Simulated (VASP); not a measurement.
# LaTe (Fm-3m) in VASP: notebook, part 2 of 2

VASP 6.6.1. The steps go on from the part before.

### 4 Band structure, PBEsol, spin-orbit coupling, no magnetisation

Contents of POSCAR:

```
LaTe
1.0
    0.0000000000      3.2180000000      3.2180000000
    3.2180000000      0.0000000000      3.2180000000
    3.2180000000      3.2180000000      0.0000000000
La Te
1 1
Direct
    0.0000000000      0.0000000000      0.0000000000
    0.5000000000      0.5000000000      0.5000000000
```

Contents of INCAR.step1:

```
ALGO = Normal
EDIFF = 1E-6
ENCUT = 520
GGA = PS
GGA_COMPAT = False
ISIF = 2
ISMEAR = -1
LASPH = True
LCHARG = True
LMAXMIX = 6
LORBIT = 11
LREAL = False
LSORBIT = True
LWAVE = False
MAGMOM = 0 0 0 0 0 0
NBANDS = 29
NELM = 100
PREC = Accurate
SIGMA = 0.05
```

Contents of KPOINTS.step1:

```
k-points
0
Gamma
  5 5 5
```

Contents of INCAR.step2:

```
ALGO = Normal
EDIFF = 1E-6
ENCUT = 520
GGA = PS
GGA_COMPAT = False
ICHARG = 11
ISIF = 2
ISMEAR = 0
LASPH = True
LCHARG = False
LMAXMIX = 6
LORBIT = 11
LREAL = False
LSORBIT = True
LWAVE = False
MAGMOM = 0 0 0 0 0 0
NBANDS = 29
NELM = 100
PREC = Accurate
SIGMA = 0.05
```

Contents of KPOINTS.step2:

```
path GXWKGLUWLK,UX
20
line-mode
reciprocal
 0.0000000000  0.0000000000  0.0000000000  G
 0.5000000000  0.0000000000  0.5000000000  X

 0.5000000000  0.0000000000  0.5000000000  X
 0.5000000000  0.2500000000  0.7500000000  W

 0.5000000000  0.2500000000  0.7500000000  W
 0.3750000000  0.3750000000  0.7500000000  K

 0.3750000000  0.3750000000  0.7500000000  K
 0.0000000000  0.0000000000  0.0000000000  G

 0.0000000000  0.0000000000  0.0000000000  G
 0.5000000000  0.5000000000  0.5000000000  L

 0.5000000000  0.5000000000  0.5000000000  L
 0.6250000000  0.2500000000  0.6250000000  U

 0.6250000000  0.2500000000  0.6250000000  U
 0.5000000000  0.2500000000  0.7500000000  W

 0.5000000000  0.2500000000  0.7500000000  W
 0.5000000000  0.5000000000  0.5000000000  L

 0.5000000000  0.5000000000  0.5000000000  L
 0.3750000000  0.3750000000  0.7500000000  K

 0.6250000000  0.2500000000  0.6250000000  U
 0.5000000000  0.0000000000  0.5000000000  X
```

Potentials or basis: VASP PAW PBE potentials, release 64 (La, Te).

Command:

```sh
$ cat potpaw_PBE.64/La/POTCAR potpaw_PBE.64/Te/POTCAR > POTCAR
$ cp INCAR.step1 INCAR
$ cp KPOINTS.step1 KPOINTS
$ mpirun -np 1 vasp_ncl > vasp.out
$ cp INCAR.step2 INCAR
$ cp KPOINTS.step2 KPOINTS
$ mpirun -np 1 vasp_ncl > vasp.out
```

OUTCAR:

```text
EDIFF = 1E-6
   ENCUT = 520
   GGA = PS
   ICHARG = 11
   ISIF = 2
   ISMEAR = 0
   LASPH = True
   LORBIT = 11
   LREAL = False
   LSORBIT = True
   NELM = 100
   PREC = Accurate

 ion  position               nearest neighbor table
   1  0.000  0.000  0.000-   2 3.22   2 3.22   2 3.22   2 3.22   2 3.22   2 3.22
   2  0.500  0.500  0.500-   1 3.22   1 3.22   1 3.22   1 3.22   1 3.22   1 3.22

  LATTYP: Found a face centered cubic cell.
 ALAT       =     6.4360000000

  Lattice vectors:

 A1 = (   0.0000000000,   3.2180000000,   3.2180000000)
 A2 = (   3.2180000000,   0.0000000000,   3.2180000000)
 A3 = (   3.2180000000,   3.2180000000,   0.0000000000)

Analysis of symmetry for initial positions (statically):
=====================================================================
 Subroutine PRICEL returns:
 Original cell was already a primitive cell.

 Routine SETGRP: Setting up the symmetry group for a
 face centered cubic supercell.
[... 1000 lines left out ...]
     0.0000000    -0.0000238     0.0000000    -0.0002673     0.0000090    -0.0000926     0.0000000
     0.0000000     0.0000000    -0.0002673     0.0000000    -0.0002673     0.0000000     0.0000000
     0.0000000    -0.0000238     0.0000090    -0.0002673     0.0000000    -0.0000926     0.0000000
    -0.0000277    -0.0000381    -0.0000926     0.0000000    -0.0000926     0.0000000    -0.0000277
    -0.0003966    -0.0000143     0.0000000     0.0000000     0.0000000    -0.0000277     0.0000000

 Ion:    2  E_soc:     -0.1900376
 l=   1
     0.0000000    -0.0315812    -0.0315812
    -0.0315812     0.0000000    -0.0315812
    -0.0315812    -0.0315812     0.0000000
 l=   2
     0.0000000    -0.0001032     0.0000000    -0.0001032     0.0000114
    -0.0001032     0.0000000     0.0000085    -0.0001032     0.0000028
     0.0000000     0.0000085     0.0000000     0.0000085     0.0000000
    -0.0001032    -0.0001032     0.0000085     0.0000000     0.0000028
     0.0000114     0.0000028     0.0000000     0.0000028     0.0000000
 l=   3
     0.0000000     0.0000000     0.0000000     0.0000000     0.0000000     0.0000000     0.0000000
     0.0000000     0.0000000     0.0000000     0.0000000     0.0000000     0.0000000     0.0000000
     0.0000000     0.0000000     0.0000000     0.0000000     0.0000000     0.0000000     0.0000000
     0.0000000     0.0000000     0.0000000     0.0000000     0.0000000     0.0000000     0.0000000
     0.0000000     0.0000000     0.0000000     0.0000000     0.0000000     0.0000000     0.0000000
     0.0000000     0.0000000     0.0000000     0.0000000     0.0000000     0.0000000     0.0000000
     0.0000000     0.0000000     0.0000000     0.0000000     0.0000000     0.0000000     0.0000000

 total charge

# of ion       s       p       d       f       tot
--------------------------------------------------
    1        2.007   5.644   0.667   0.163   8.480
    2        1.335   2.162   0.036   0.000   3.533
--------------------------------------------------
tot          3.342   7.807   0.702   0.163  12.014

 magnetization (x)

# of ion       s       p       d       f       tot
--------------------------------------------------
    1       -0.000   0.000   0.000   0.000  -0.000
    2       -0.000  -0.000   0.000   0.000  -0.000
--------------------------------------------------
tot         -0.000  -0.000   0.000   0.000  -0.000

 magnetization (y)

# of ion       s       p       d       f       tot
--------------------------------------------------
    1       -0.000   0.000  -0.000   0.000  -0.000
    2        0.000   0.000   0.000   0.000   0.000
--------------------------------------------------
tot         -0.000   0.000  -0.000   0.000  -0.000

 magnetization (z)

# of ion       s       p       d       f       tot
--------------------------------------------------
    1        0.000  -0.000   0.000   0.000   0.000
    2        0.000   0.000   0.000   0.000   0.000
--------------------------------------------------
tot          0.000  -0.000   0.000   0.000   0.000
```

Run time: 15 min. Hardware: 1 thread of Intel Xeon Platinum 8488C (Sapphire Rapids), shared host; peak memory 0.8 GiB.

Caveat: the log is that of the step along the path at fixed density, whose energy, stress, charges and moments have no meaning; the PAW data sets were made with another functional, which shifts forces and pressure a little.

### 5 Band structure, RPBE

POSCAR is that of step 4.

Contents of INCAR.step1:

```
SYSTEM = LaTe
PREC = Accurate
ENCUT = 520
EDIFF = 1E-6
ISMEAR = -1
SIGMA = 0.05
LREAL = .False.
LASPH = .True.
NELM = 60
ALGO = Normal
ISIF = 2
LWAVE = .False.
LCHARG = .True.
LMAXMIX = 6
GGA = RP
NBANDS = 16
```

Contents of KPOINTS.step1:

```
Automatic mesh
0
Gamma
  7 7 7
  0 0 0
```

Contents of INCAR.step2:

```
SYSTEM = LaTe
PREC = Accurate
ENCUT = 520
EDIFF = 1E-6
ISMEAR = 0
SIGMA = 0.05
LREAL = .False.
LASPH = .True.
NELM = 60
ALGO = Normal
ISIF = 2
LWAVE = .False.
LCHARG = .False.
LMAXMIX = 6
GGA = RP
NBANDS = 16
ICHARG = 11
```

KPOINTS.step2 is that of step 4.

Command:

```sh
$ cat potpaw_PBE.64/La/POTCAR potpaw_PBE.64/Te/POTCAR > POTCAR
$ cp INCAR.step1 INCAR
$ cp KPOINTS.step1 KPOINTS
$ mpirun -np 1 vasp_std > vasp.out
$ cp INCAR.step2 INCAR
$ cp KPOINTS.step2 KPOINTS
$ mpirun -np 1 vasp_std > vasp.out
```

Wall time 1.9 min (1 thread of Intel Xeon Platinum 8488C (Sapphire Rapids), shared host); peak memory 0.41 GiB.

Results (log left out):

| Quantity | Value |
| --- | --- |
| Band gap along the path | none (metal or under the smearing width) |

Levels at the corners of the path, in eV from the Fermi level:
| point | band 5 | band 6 | band 7 | band 8 | band 9 | band 10 | band 11 | band 12 | band 13 | band 14 |
| --- | --- | --- | --- | --- | --- | --- | --- | --- | --- | --- |
| Γ | -12.39 | -2.41 | -2.41 | -2.41 | -0.07 | -0.07 | -0.07 | 0.57 | 0.57 | 0.97 |
| X | -12.04 | -3.77 | -2.83 | -2.83 | -1.66 | 1.17 | 1.17 | 1.25 | 1.25 | 1.37 |
| X | -12.04 | -3.77 | -2.83 | -2.83 | -1.66 | 1.17 | 1.17 | 1.25 | 1.25 | 1.37 |
| W | -11.76 | -4.11 | -3.61 | -3.61 | 0.39 | 0.39 | 1.21 | 1.21 | 1.25 | 1.34 |
| W | -11.76 | -4.11 | -3.61 | -3.61 | 0.39 | 0.39 | 1.21 | 1.21 | 1.25 | 1.34 |
| K | -11.78 | -4.07 | -3.73 | -3.44 | -0.45 | 1.05 | 1.10 | 1.21 | 1.26 | 1.37 |
| K | -11.78 | -4.07 | -3.73 | -3.44 | -0.45 | 1.05 | 1.10 | 1.21 | 1.26 | 1.37 |
| Γ | -12.39 | -2.41 | -2.41 | -2.41 | -0.07 | -0.07 | -0.07 | 0.57 | 0.57 | 0.97 |
| Γ | -12.39 | -2.41 | -2.41 | -2.41 | -0.07 | -0.07 | -0.07 | 0.57 | 0.57 | 0.97 |
| L | -11.29 | -5.33 | -3.99 | -3.99 | 0.71 | 1.07 | 1.07 | 1.29 | 1.29 | 1.38 |
| L | -11.29 | -5.33 | -3.99 | -3.99 | 0.71 | 1.07 | 1.07 | 1.29 | 1.29 | 1.38 |
| U | -11.78 | -4.07 | -3.73 | -3.44 | -0.45 | 1.05 | 1.10 | 1.21 | 1.26 | 1.37 |
| U | -11.78 | -4.07 | -3.73 | -3.44 | -0.45 | 1.05 | 1.10 | 1.21 | 1.26 | 1.37 |
| W | -11.76 | -4.11 | -3.61 | -3.61 | 0.39 | 0.39 | 1.21 | 1.21 | 1.25 | 1.34 |
| W | -11.76 | -4.11 | -3.61 | -3.61 | 0.39 | 0.39 | 1.21 | 1.21 | 1.25 | 1.34 |
| L | -11.29 | -5.33 | -3.99 | -3.99 | 0.71 | 1.07 | 1.07 | 1.29 | 1.29 | 1.38 |
| L | -11.29 | -5.33 | -3.99 | -3.99 | 0.71 | 1.07 | 1.07 | 1.29 | 1.29 | 1.38 |
| K | -11.78 | -4.07 | -3.73 | -3.44 | -0.45 | 1.05 | 1.10 | 1.21 | 1.26 | 1.37 |
| U | -11.78 | -4.07 | -3.73 | -3.44 | -0.45 | 1.05 | 1.10 | 1.21 | 1.26 | 1.37 |
| X | -12.04 | -3.77 | -2.83 | -2.83 | -1.66 | 1.17 | 1.17 | 1.25 | 1.25 | 1.37 |

Caveat: the log is that of the step along the path at fixed density, whose energy, stress, charges and moments have no meaning; the PAW data sets were made with another functional, which shifts forces and pressure a little; spin-orbit coupling is left out, which moves the levels of the heavy elements.

### 6 Band structure, revPBE

Contents of INCAR:

```
  PREC = Accurate
  ENCUT = 520
  EDIFF = 1E-7
  ISMEAR = -1
  SIGMA = 0.05
  LREAL = F
  LASPH = T
  NELM = 60
  ALGO = Fast
  ISIF = 2
  LWAVE = F
  LCHARG = F
  LMAXMIX = 6
  GGA = RE
  NBANDS = 16
```

Contents of KPOINTS:

```
regular mesh
0
Gamma
  7 7 7
```

POSCAR is that of step 5.

Contents of KPOINTS_OPT:

```
path GXWKGLUWLK,UX
20
line-mode
reciprocal
 0.0000000000  0.0000000000  0.0000000000  G
 0.5000000000  0.0000000000  0.5000000000  X

 0.5000000000  0.0000000000  0.5000000000  X
 0.5000000000  0.2500000000  0.7500000000  W

 0.5000000000  0.2500000000  0.7500000000  W
 0.3750000000  0.3750000000  0.7500000000  K

 0.3750000000  0.3750000000  0.7500000000  K
 0.0000000000  0.0000000000  0.0000000000  G

 0.0000000000  0.0000000000  0.0000000000  G
 0.5000000000  0.5000000000  0.5000000000  L

 0.5000000000  0.5000000000  0.5000000000  L
 0.6250000000  0.2500000000  0.6250000000  U

 0.6250000000  0.2500000000  0.6250000000  U
 0.5000000000  0.2500000000  0.7500000000  W

 0.5000000000  0.2500000000  0.7500000000  W
 0.5000000000  0.5000000000  0.5000000000  L

 0.5000000000  0.5000000000  0.5000000000  L
 0.3750000000  0.3750000000  0.7500000000  K

 0.6250000000  0.2500000000  0.6250000000  U
 0.5000000000  0.0000000000  0.5000000000  X
```

Potentials or basis: VASP PAW PBE potentials, release 64 (La, Te).

Command:

```sh
$ cat potpaw_PBE.64/La/POTCAR potpaw_PBE.64/Te/POTCAR > POTCAR
$ mpirun -np 1 vasp_std > vasp.out
```

OUTCAR:

```text
PREC = Accurate
   ENCUT = 520
   EDIFF = 1E-7
   ISMEAR = -1
   LREAL = F
   LASPH = T
   NELM = 60
   ISIF = 2
   GGA = RE

 ion  position               nearest neighbor table
   1  0.000  0.000  0.000-   2 3.22   2 3.22   2 3.22   2 3.22   2 3.22   2 3.22
   2  0.500  0.500  0.500-   1 3.22   1 3.22   1 3.22   1 3.22   1 3.22   1 3.22

  LATTYP: Found a face centered cubic cell.
 ALAT       =     6.4360000000

  Lattice vectors:

 A1 = (   0.0000000000,   3.2180000000,   3.2180000000)
 A2 = (   3.2180000000,   0.0000000000,   3.2180000000)
 A3 = (   3.2180000000,   3.2180000000,   0.0000000000)

Analysis of symmetry for initial positions (statically):
=====================================================================
 Subroutine PRICEL returns:
 Original cell was already a primitive cell.

 Routine SETGRP: Setting up the symmetry group for a
 face centered cubic supercell.

 Subroutine GETGRP returns: Found 48 space group operations
 (whereof 48 operations were pure point group operations)
 out of a pool of 48 trial point group operations.

The static configuration has the point symmetry O_h .

Analysis of symmetry for dynamics (positions and initial velocities):
=====================================================================
 Subroutine PRICEL returns:
 Original cell was already a primitive cell.

 Routine SETGRP: Setting up the symmetry group for a
 face centered cubic supercell.

 Subroutine GETGRP returns: Found 48 space group operations
 (whereof 48 operations were pure point group operations)
 out of a pool of 48 trial point group operations.

The dynamic configuration has the point symmetry O_h .

 Subroutine INISYM returns: Found 48 space group operations
 (whereof 48 operations are pure point group operations),
 and found     1 'primitive' translations

----------------------------------------------------------------------------------------

[... 106 lines left out ...]
     AMIX     =   0.40;   BMIX     =  1.00
     AMIX_MAG =   1.60;   BMIX_MAG =  1.00
  volume/ion in A,a.u.               =      33.32       224.88
  Fermi-wavevector in a.u.,A,eV,Ry     =   1.038234  1.961977 14.666116  1.077929
  Thomas-Fermi vector in A             =   2.172708
   LORBIT       =      0    0 simple, 1 ext, 2 COOP (PROOUT), +10 PAW based schemes
   GGA     = RE    functional components
   LHFCALC =     F    Hartree Fock is set to
   AEXX    =    0.0000 exact exchange contribution
   IVDW    =     0    specifies the selected vdW correction
   LEPSILON=     F    determine dielectric tensor
   LRPA    =     F    only Hartree local field effects (RPA)
 non-spin polarized calculation
 RMM-DIIS sequential band-by-band and
  energy-cutoff  :      520.00
  volume of cell :       66.65
 maximum number of plane-waves:      1814
 NGX is ok and might be reduce to    36
   NGX = 17   NGY = 17   NGZ = 17

 number of electron      16.9999999 magnetization

 Free energy of the ion-electron system (eV)
  ---------------------------------------------------
  ext. energy  EPLUGINS =         0.00000000
  ---------------------------------------------------
  free energy    TOTEN  =       -10.58561474 eV

  energy without entropy =      -10.57186159  energy(sigma->0) =      -10.57873817

 E-fermi :   8.5183     XC(G=0):  -9.4822

 val. band max:        8.4846133394   @ k =   0.1429   0.0000   0.0000
 cond. band min:       8.5527925380   @ k =   0.4286   0.1429   0.0000
 fundamental gap:      0.0681791986
 Fermi energy:         8.5183105025

 k-point     1 :       0.0000    0.0000    0.0000
  band No.  band energies     occupation
      1     -25.0497      2.00000
      2      -8.7205      2.00000
      3      -8.7205      2.00000
      4      -8.7205      2.00000
      5      -3.8733      2.00000
      6       6.1131      2.00000
[... 357 lines left out ...]
      3      -8.9325      2.00000
      4      -8.8261      2.00000
      5      -3.2136      2.00000
      6       4.3065      2.00000
[... 8 lines left out ...]
     15       9.9114      0.00000
     16      10.2941      0.00000

------------------------ aborting loop because EDIFF is reached ----------------------------------------

  FORCE on cell =-STRESS in cart. coord.  units (eV):
  Direction    XX          YY          ZZ          XY          YZ          ZX
  --------------------------------------------------------------------------------------
  -------------------------------------------------------------------------------------
  Total        0.9853668      0.9853668      0.9853668      0.0000000      0.0000000     -0.0000000
  in kB       23.6875647     23.6875647     23.6875647      0.0000000      0.0000000     -0.0000000
  external PRESSURE =      23.6875647 kB  Pullay stress =       0.0000000 kB

 VOLUME and BASIS-vectors are now :
 -----------------------------------------------------------------------------
  energy-cutoff  :      520.00
  volume of cell :       66.65
      direct lattice vectors                 reciprocal lattice vectors
     0.000000000  3.218000000  3.218000000    -0.155376010  0.155376010  0.155376010
     3.218000000  0.000000000  3.218000000     0.155376010 -0.155376010  0.155376010
     3.218000000  3.218000000  0.000000000     0.155376010  0.155376010 -0.155376010

 POSITION                                       TOTAL-FORCE (eV/Angst)
 -----------------------------------------------------------------------------------
      0.00000      0.00000      0.00000         0.000000      0.000000      0.000000
      3.21800      3.21800      3.21800        -0.000000     -0.000000     -0.000000
 -----------------------------------------------------------------------------------
    total drift:                                0.000000      0.000000      0.000000

  FREE ENERGIE OF THE ION-ELECTRON SYSTEM (eV)
  ---------------------------------------------------
  free  energy   TOTEN  =       -10.5856147432 eV

  energy  without entropy=      -10.5718615899  energy(sigma->0) =      -10.57873817
```

stdout:

```text
POSCAR found type information on POSCAR LaTe
 POSCAR found :  2 types and       2 ions
 scaLAPACK will be used
 -----------------------------------------------------------------------------
|                                                                             |
|                                                                             |
|     You enforced a specific xc type in the INCAR file but a different       |
|     I HOPE YOU KNOW WHAT YOU ARE DOING!                                     |
|                                                                             |
 -----------------------------------------------------------------------------

 LDA part: xc-table for (Slater+PW92), standard interpolation
 POSCAR, INCAR and KPOINTS ok, starting setup
 FFT: planning ... GRIDC
 FFT: planning ... GRID_SOFT
 FFT: planning ... GRID
 WAVECAR not read
 entering main loop
WARNING in EDDRMM: call to ZHEGV failed, returncode =   6  3      8
 num prob RMM:  27    -0.105856131840E+02   -0.65619E-06   -0.64711E-06  1000   0.960E-03    0.518E-03
 num prob RMM:  33    -0.105856144590E+02   -0.11526E-06   -0.17667E-06   908   0.598E-03    0.288E-03
WARNING in EDDRMM: call to ZHEGV failed, returncode =   8  4      5
 Start KPOINTS_OPT (optional k-point list driver)
k-point batch [1-20\200]
k-point batch [21-40\200]
k-point batch [41-60\200]
k-point batch [61-80\200]
k-point batch [81-100\200]
k-point batch [101-120\200]
k-point batch [121-140\200]
k-point batch [141-160\200]
k-point batch [161-180\200]
k-point batch [181-200\200]
```

It took 3.7 min on 1 thread of Intel Xeon Platinum 8488C (Sapphire Rapids), shared host; peak memory 0.23 GiB.

What came out:

| Item | Value |
| --- | --- |
| Free energy | -10.5856 eV |
| Pressure | 2.4 GPa |
| Band gap along the path | none (metal or under the smearing width) |

Levels at the corners of the path, in eV from the Fermi level:
```
point  band 6  band 7  band 8  band 9  band 10  band 11  band 12  band 13
    Γ   -2.41   -2.41   -2.41   -0.07    -0.07    -0.07     0.57     0.57
    X   -3.76   -2.82   -2.82   -1.67     1.19     1.19     1.27     1.27
    X   -3.76   -2.82   -2.82   -1.67     1.19     1.19     1.27     1.27
    W   -4.11   -3.61   -3.61    0.40     0.40     1.23     1.23     1.27
    W   -4.11   -3.61   -3.61    0.40     0.40     1.23     1.23     1.27
    K   -4.06   -3.72   -3.44   -0.45     1.07     1.11     1.23     1.27
    K   -4.06   -3.72   -3.44   -0.45     1.07     1.11     1.23     1.27
    Γ   -2.41   -2.41   -2.41   -0.07    -0.07    -0.07     0.57     0.57
    Γ   -2.41   -2.41   -2.41   -0.07    -0.07    -0.07     0.57     0.57
    L   -5.33   -3.99   -3.99    0.72     1.09     1.09     1.30     1.30
    L   -5.33   -3.99   -3.99    0.72     1.09     1.09     1.30     1.30
    U   -4.06   -3.72   -3.44   -0.45     1.07     1.11     1.23     1.27
    U   -4.06   -3.72   -3.44   -0.45     1.07     1.11     1.23     1.27
    W   -4.11   -3.61   -3.61    0.40     0.40     1.23     1.23     1.27
    W   -4.11   -3.61   -3.61    0.40     0.40     1.23     1.23     1.27
    L   -5.33   -3.99   -3.99    0.72     1.09     1.09     1.30     1.30
    L   -5.33   -3.99   -3.99    0.72     1.09     1.09     1.30     1.30
    K   -4.06   -3.72   -3.44   -0.45     1.07     1.11     1.23     1.27
    U   -4.06   -3.72   -3.44   -0.45     1.07     1.11     1.23     1.27
    X   -3.76   -2.82   -2.82   -1.67     1.19     1.19     1.27     1.27
```

Caveat: the PAW data sets were made with another functional, which shifts forces and pressure a little; spin-orbit coupling is left out, which moves the levels of the heavy elements.
